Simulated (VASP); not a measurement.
## Dynamics of ZrC at finite temperature

How do the atoms of ZrC move at these temperatures? The start is a cell from a database of measured crystal structures.

Main program and level: VASP 6.6.1; PBE with D3(BJ); plane waves and PAW (Zr_sv, C).

The database entry behind the starting cell differs from later determinations by our own check (an axis about 0.7 % long against later determinations), so it need not match the best structure at ambient conditions.

## Step 1: Set-up

It takes space group Fm-3m (No. 225, cubic). Conventional cell: a = 4.730 Å, b = 4.730 Å, c = 4.730 Å, α = 90.00°, β = 90.00°, γ = 90.00°. Nearest to Zr lie 6 C at 2.37 Å. Nearest to C lie 6 Zr at 2.37 Å. Farther neighbours are not listed.

Structure file:

```xyz
2
Lattice="0.0000 2.3650 2.3650 2.3650 0.0000 2.3650 2.3650 2.3650 0.0000" Properties=species:S:1:pos:R:3 pbc="T T T"
Zr    2.3650    2.3650    2.3650
C     0.0000    0.0000    0.0000
```

## Step 2: Relax the host

First cell and atoms are relaxed at a raised cutoff, so that later runs start from this functional's own cell.

INCAR reads:

```
SYSTEM = ZrC
PREC = Accurate
ENCUT = 520
EDIFF = 1E-06
NELM = 120
ISMEAR = 0
SIGMA = 0.1
LREAL = .FALSE.
ALGO = Normal
GGA = PE
IVDW = 12
NBANDS = 14
LASPH = .TRUE.
LORBIT = 11
LWAVE = .FALSE.
LCHARG = .FALSE.
KPAR = 4
IBRION = 2
NSW = 40
ISIF = 3
EDIFFG = -0.02
POTIM = 0.4
```

POSCAR reads:

```
ZrC
1.0
    0.0000000000      2.3650000000      2.3650000000
    2.3650000000      0.0000000000      2.3650000000
    2.3650000000      2.3650000000      0.0000000000
Zr C
1 1
Direct
    0.5000000000      0.5000000000      0.5000000000
    0.0000000000      0.0000000000      0.0000000000
```

KPOINTS reads:

```
Automatic mesh
0
Gamma
7 7 7
0 0 0
```

Potentials, in the order of the species: Zr_sv and C (PBE family, release 64).

Run with:

```
$ mpirun -np 4 vasp_std
```

The log of the run:

```text
[banner, memory and clock lines left out]
running    4 mpi-ranks, on    1 nodes
 distrk:  each k-point on    1 cores,    4 groups
 distr:  one band on    1 cores,    1 groups

 POSCAR found type information on POSCAR ZrC
 POSCAR found :  2 types and       2 ions
 LDA part: xc-table for (Slater+PW92), standard interpolation
 POSCAR, INCAR and KPOINTS ok, starting setup
 FFT: planning ... GRIDC
 FFT: planning ... GRID_SOFT
 FFT: planning ... GRID
 WAVECAR not read
 entering main loop
       N       E                     dE             d eps       ncg     rms          rms(c)
DAV:   1     0.103949237151E+03    0.10395E+03   -0.88907E+03   560   0.116E+03
DAV:   2    -0.161213030165E+02   -0.12007E+03   -0.11064E+03   698   0.302E+02
DAV:   3    -0.228158777929E+02   -0.66946E+01   -0.66476E+01   912   0.607E+01
DAV:   4    -0.229499722277E+02   -0.13409E+00   -0.13408E+00   660   0.641E+00
DAV:   5    -0.229521434029E+02   -0.21712E-02   -0.21711E-02   786   0.633E-01    0.196E+01
DAV:   6    -0.196034993898E+02    0.33486E+01   -0.81208E+00   656   0.243E+01    0.686E+00
DAV:   7    -0.194726448423E+02    0.13085E+00   -0.57205E-01   626   0.625E+00    0.594E+00
DAV:   8    -0.194847844721E+02   -0.12140E-01   -0.32320E-01   638   0.475E+00    0.467E+00
DAV:   9    -0.194546320571E+02    0.30152E-01   -0.79468E-02   608   0.219E+00    0.270E-01
DAV:  10    -0.194553275875E+02   -0.69553E-03   -0.33140E-03   756   0.544E-01    0.459E-01
DAV:  11    -0.194550244190E+02    0.30317E-03   -0.10307E-03   614   0.269E-01    0.530E-02
DAV:  12    -0.194550206806E+02    0.37383E-05   -0.18377E-05   712   0.324E-02    0.843E-03
DAV:  13    -0.194550200629E+02    0.61775E-06   -0.69004E-07   424   0.686E-03
   1 F= -.20238876E+02 E0= -.20237417E+02  d E =-.202389E+02
 curvature:   0.00 expect dE= 0.000E+00 dE for cont linesearch  0.000E+00
 trial: gam= 0.00000 g(F)=  0.193E-58 g(S)=  0.925E-01 ort = 0.000E+00 (trialstep = 0.100E+01)
 search vector abs. value=  0.925E-01
 bond charge predicted
       N       E                     dE             d eps       ncg     rms          rms(c)
DAV:   1    -0.199248781015E+02   -0.46986E+00   -0.17616E+01   608   0.427E+01    0.980E+00
DAV:   2    -0.194482715565E+02    0.47661E+00   -0.89829E-01   646   0.109E+01    0.276E+00
DAV:   3    -0.193646085380E+02    0.83663E-01   -0.50011E-01   818   0.521E+00    0.103E+00
DAV:   4    -0.193761159278E+02   -0.11507E-01   -0.12535E-02   826   0.791E-01    0.750E-01
DAV:   5    -0.193865189569E+02   -0.10403E-01   -0.18279E-02   882   0.681E-01    0.116E-01
DAV:   6    -0.193866288985E+02   -0.10994E-03   -0.31742E-04   700   0.177E-01    0.551E-02
DAV:   7    -0.193866537198E+02   -0.24821E-04   -0.54242E-05   704   0.854E-02    0.843E-03
DAV:   8    -0.193866524663E+02    0.12535E-05   -0.16691E-06   526   0.132E-02    0.120E-03
DAV:   9    -0.193866527126E+02   -0.24625E-06   -0.23243E-07   370   0.380E-03
   2 F= -.20233534E+02 E0= -.20232641E+02  d E =0.534275E-02
 trial-energy change:    0.005343  1 .order    0.007861   -0.092509    0.108232
 step:   0.4796(harm=  0.4608)  dis= 0.00000  next Energy=   -20.261339 (dE=-0.225E-01)
 bond charge predicted
       N       E                     dE             d eps       ncg     rms          rms(c)
DAV:   1    -0.195861998512E+02   -0.19955E+00   -0.46855E+00   614   0.226E+01    0.499E+00
DAV:   2    -0.194680877952E+02    0.11811E+00   -0.31523E-01   680   0.636E+00    0.145E+00
DAV:   3    -0.194428553975E+02    0.25232E-01   -0.10928E-01   828   0.244E+00    0.348E-01
DAV:   4    -0.194455042130E+02   -0.26488E-02   -0.61174E-03   920   0.566E-01    0.400E-01
DAV:   5    -0.194478092901E+02   -0.23051E-02   -0.12488E-03   908   0.217E-01    0.105E-01
DAV:   6    -0.194483871717E+02   -0.57788E-03   -0.12011E-03   866   0.208E-01    0.347E-02
DAV:   7    -0.194483973804E+02   -0.10209E-04   -0.30739E-05   578   0.520E-02    0.847E-03
DAV:   8    -0.194483969581E+02    0.42228E-06   -0.39290E-06   758   0.135E-02
   3 F= -.20261661E+02 E0= -.20260502E+02  d E =-.227843E-01
 curvature:  -0.23 expect dE=-0.954E-06 dE for cont linesearch -0.954E-06
 trial: gam=-0.00665 g(F)=  0.288E-60 g(S)=  0.415E-05 ort = 0.619E-03 (trialstep = 0.896E+00)
 search vector abs. value=  0.286E-09
 reached required accuracy - stopping structural energy minimisation
```

Elapsed: 6.6 s, on 4 MPI ranks of Intel Xeon 6975P-C (Granite Rapids), shared host; peak memory 0.65 GiB.

Lines that name or quote the potential files are left out of all logs, and their timing lines are given in words.

OUTCAR, selected parts (step 2):

```text
ion  position               nearest neighbor table
   1  0.500  0.500  0.500-   2 2.37   2 2.37   2 2.37   2 2.37   2 2.37   2 2.37
   2  0.000  0.000  0.000-   1 2.37   1 2.37   1 2.37   1 2.37   1 2.37   1 2.37

  LATTYP: Found a face centered cubic cell.
 ALAT       =     4.7300000000

 Subroutine GETGRP returns: Found 48 space group operations
 (whereof 48 operations were pure point group operations)

The static configuration has the point symmetry O_h .

 Found     20 irreducible k-points:

   k-points           NKPTS =     20   k-points in BZ     NKDIM =     20   number of bands    NBANDS=     14

   dimension x,y,z NGX =    28 NGY =   28 NGZ =   28
   dimension x,y,z NGXF=    56 NGYF=   56 NGZF=   56

   ENCUT  =  520.0 eV  38.22 Ry    6.18 a.u.   6.22  6.22  6.22*2*pi/ulx,y,z

   NELECT =      16.0000    total number of electrons

 k-points in reciprocal lattice and weights: Automatic mesh
   0.00000000  0.00000000  0.00000000       0.003
   0.14285714  0.00000000  0.00000000       0.023
   0.28571429  0.00000000  0.00000000       0.023
   0.42857143  0.00000000  0.00000000       0.023
   0.14285714  0.14285714  0.00000000       0.017
   0.28571429  0.14285714  0.00000000       0.070
   0.42857143  0.14285714  0.00000000       0.070
  -0.42857143  0.14285714  0.00000000       0.070
  -0.28571429  0.14285714  0.00000000       0.070
[...]
-0.42857143  0.42857143  0.14285714       0.070
  -0.28571429  0.42857143  0.14285714       0.070

 Edisp (eV)   -0.84688

 average (electrostatic) potential at core
       1 -72.9888       2 -43.8340

 E-fermi :   9.7648

 k-point     1 :       0.0000    0.0000    0.0000
  band No.  band energies     occupation
      1     -38.2377      2.00000
      2     -15.9371      2.00000
      3     -15.9371      2.00000
      4     -15.9371      2.00000
      5      -1.5576      2.00000
      6      10.7468      0.00000
      7      10.7468      0.00000
      8      10.7468      0.00000
      9      10.9037      0.00000
     10      10.9037      0.00000
    ...

 k-point     2 :       0.1429    0.0000    0.0000
  band No.  band energies     occupation
    ...
      4     -15.9529      2.00000
      5      -1.0958      2.00000
      6       8.7476      2.00000
      7       9.1810      2.00000
      8       9.1810      2.00000
      9      11.5244      0.00000
     10      11.5244      0.00000
     11      11.9894      0.00000
     12      14.5758      0.00000
     13      14.5758      0.00000
    ...

 k-point     3 :       0.2857    0.0000    0.0000
  band No.  band energies     occupation
    ...
      4     -15.9881      2.00000
      5       0.0626      2.00000
      6       6.5001      2.00000
      7       7.6982      2.00000
      8       7.6982      2.00000
      9      12.7661      0.00000
     10      12.7661      0.00000
     11      12.9030      0.00000
     12      17.4057      0.00000
     13      17.4057      0.00000
    ...

 Edisp (eV)   -0.81326

  Total      -0.00846    -0.00846    -0.00846    -0.00000     0.00000     0.00000
  in kB      -0.53100    -0.53100    -0.53100    -0.00000     0.00000     0.00000
  external pressure =       -0.53 kB  Pullay stress =        0.00 kB

  energy-cutoff  :      520.00
  volume of cell :       25.54
      direct lattice vectors                 reciprocal lattice vectors
    -0.000000000  2.337329842  2.337329842    -0.213919316  0.213919316  0.213919316
     2.337329842 -0.000000000  2.337329842     0.213919316 -0.213919316  0.213919316
     2.337329842  2.337329842 -0.000000000     0.213919316  0.213919316 -0.213919316

 POSITION                                       TOTAL-FORCE (eV/Angst)
 -----------------------------------------------------------------------------------
      2.33733      2.33733      2.33733        -0.000000     -0.000000      0.000000
      0.00000      0.00000      0.00000         0.000000      0.000000     -0.000000
 -----------------------------------------------------------------------------------
    total drift:                                0.000000      0.000000      0.000000

  FREE ENERGIE OF THE ION-ELECTRON SYSTEM (eV)
  ---------------------------------------------------
  free  energy   TOTEN  =       -20.2616606140 eV

  energy  without entropy=      -20.2593441023  energy(sigma->0) =      -20.26050236

 reached required accuracy - stopping structural energy minimisation

 total charge
# of ion       s       p       d       tot
------------------------------------------
    1        2.177   6.047   1.649   9.874
    2        0.887   1.485   0.000   2.372
--------------------------------------------------
tot          3.065   7.532   1.649  12.246

[... 3 further parts left out ...]
```

CONTCAR:

```
ZrC
   1.00000000000000
    -0.0000000000000000    2.3373298417306456    2.3373298417306456
     2.3373298417306456   -0.0000000000000000    2.3373298417306456
     2.3373298417306456    2.3373298417306456   -0.0000000000000000
  Zr              C
     1     1
Direct
     0.5000000000000000    0.5000000000000000    0.5000000000000000
     0.0000000000000000    0.0000000000000000    0.0000000000000000
```

The k-mesh is coarse for a metal. Dispersion corrections of this kind ignore metallic screening and tend to overbind metals. The run keeps the 48 symmetry operations of its start, so it cannot find a distortion of lower symmetry.

The steps of the relaxation:

| step | energy less that of the first step (eV) | largest force (eV/Å) | pressure (GPa) | volume (Å³) |
| --- | --- | --- | --- | --- |
| 1 | 0.0000 | 0.0000 | -7.66 | 26.46 |
| 2 | 0.0053 | 0.0000 | 9.65 | 24.57 |
| 3 | -0.0228 | 0.0000 | -0.05 | 25.54 |

| conventional cell, symmetrised | before | after | change |
| --- | --- | --- | --- |
| a (Å) | 4.730 | 4.675 | -1.2 % |
| b (Å) | 4.730 | 4.675 | -1.2 % |
| c (Å) | 4.730 | 4.675 | -1.2 % |
| volume (Å³/atom) | 13.23 | 12.77 | -3.5 % |

The relaxed structure:

```xyz
2
Lattice="0.0000 2.3373 2.3373 2.3373 0.0000 2.3373 2.3373 2.3373 0.0000" Properties=species:S:1:pos:R:3 pbc="T T T"
Zr    2.3373    2.3373    2.3373
C     0.0000    0.0000    0.0000
```

Numbers from this step:

| Property | Result |
| --- | --- |
| electronic cycles | 30 |
| electrons | 16 |
| free energy (TOTEN) | -20.26 eV |
| energy at zero smearing | -20.26 eV |
| Fermi energy | 9.765 eV |
| labelled metallic, from the levels on this mesh | yes |

The run ended after 3 ionic steps, 0.023 eV below its first step, once forces and stress met EDIFFG = -0.02.

(Part 1 of 3 ends here.)

[Lines on the potential files, build, host, timing and source positions are cut from VASP's logs without a mark.]

[Logs are printed without paths, hosts, clocks, repeated set-up lines and the standing remarks that a program may print on its own settings, such as how far it seeks lower states.]

[Hosts, paths, dates, database ids (printed as entryN), source tags and the programs' standing remarks are cut or masked in the printed files.]

[Runs that stopped without an error message from VASP are left out.]
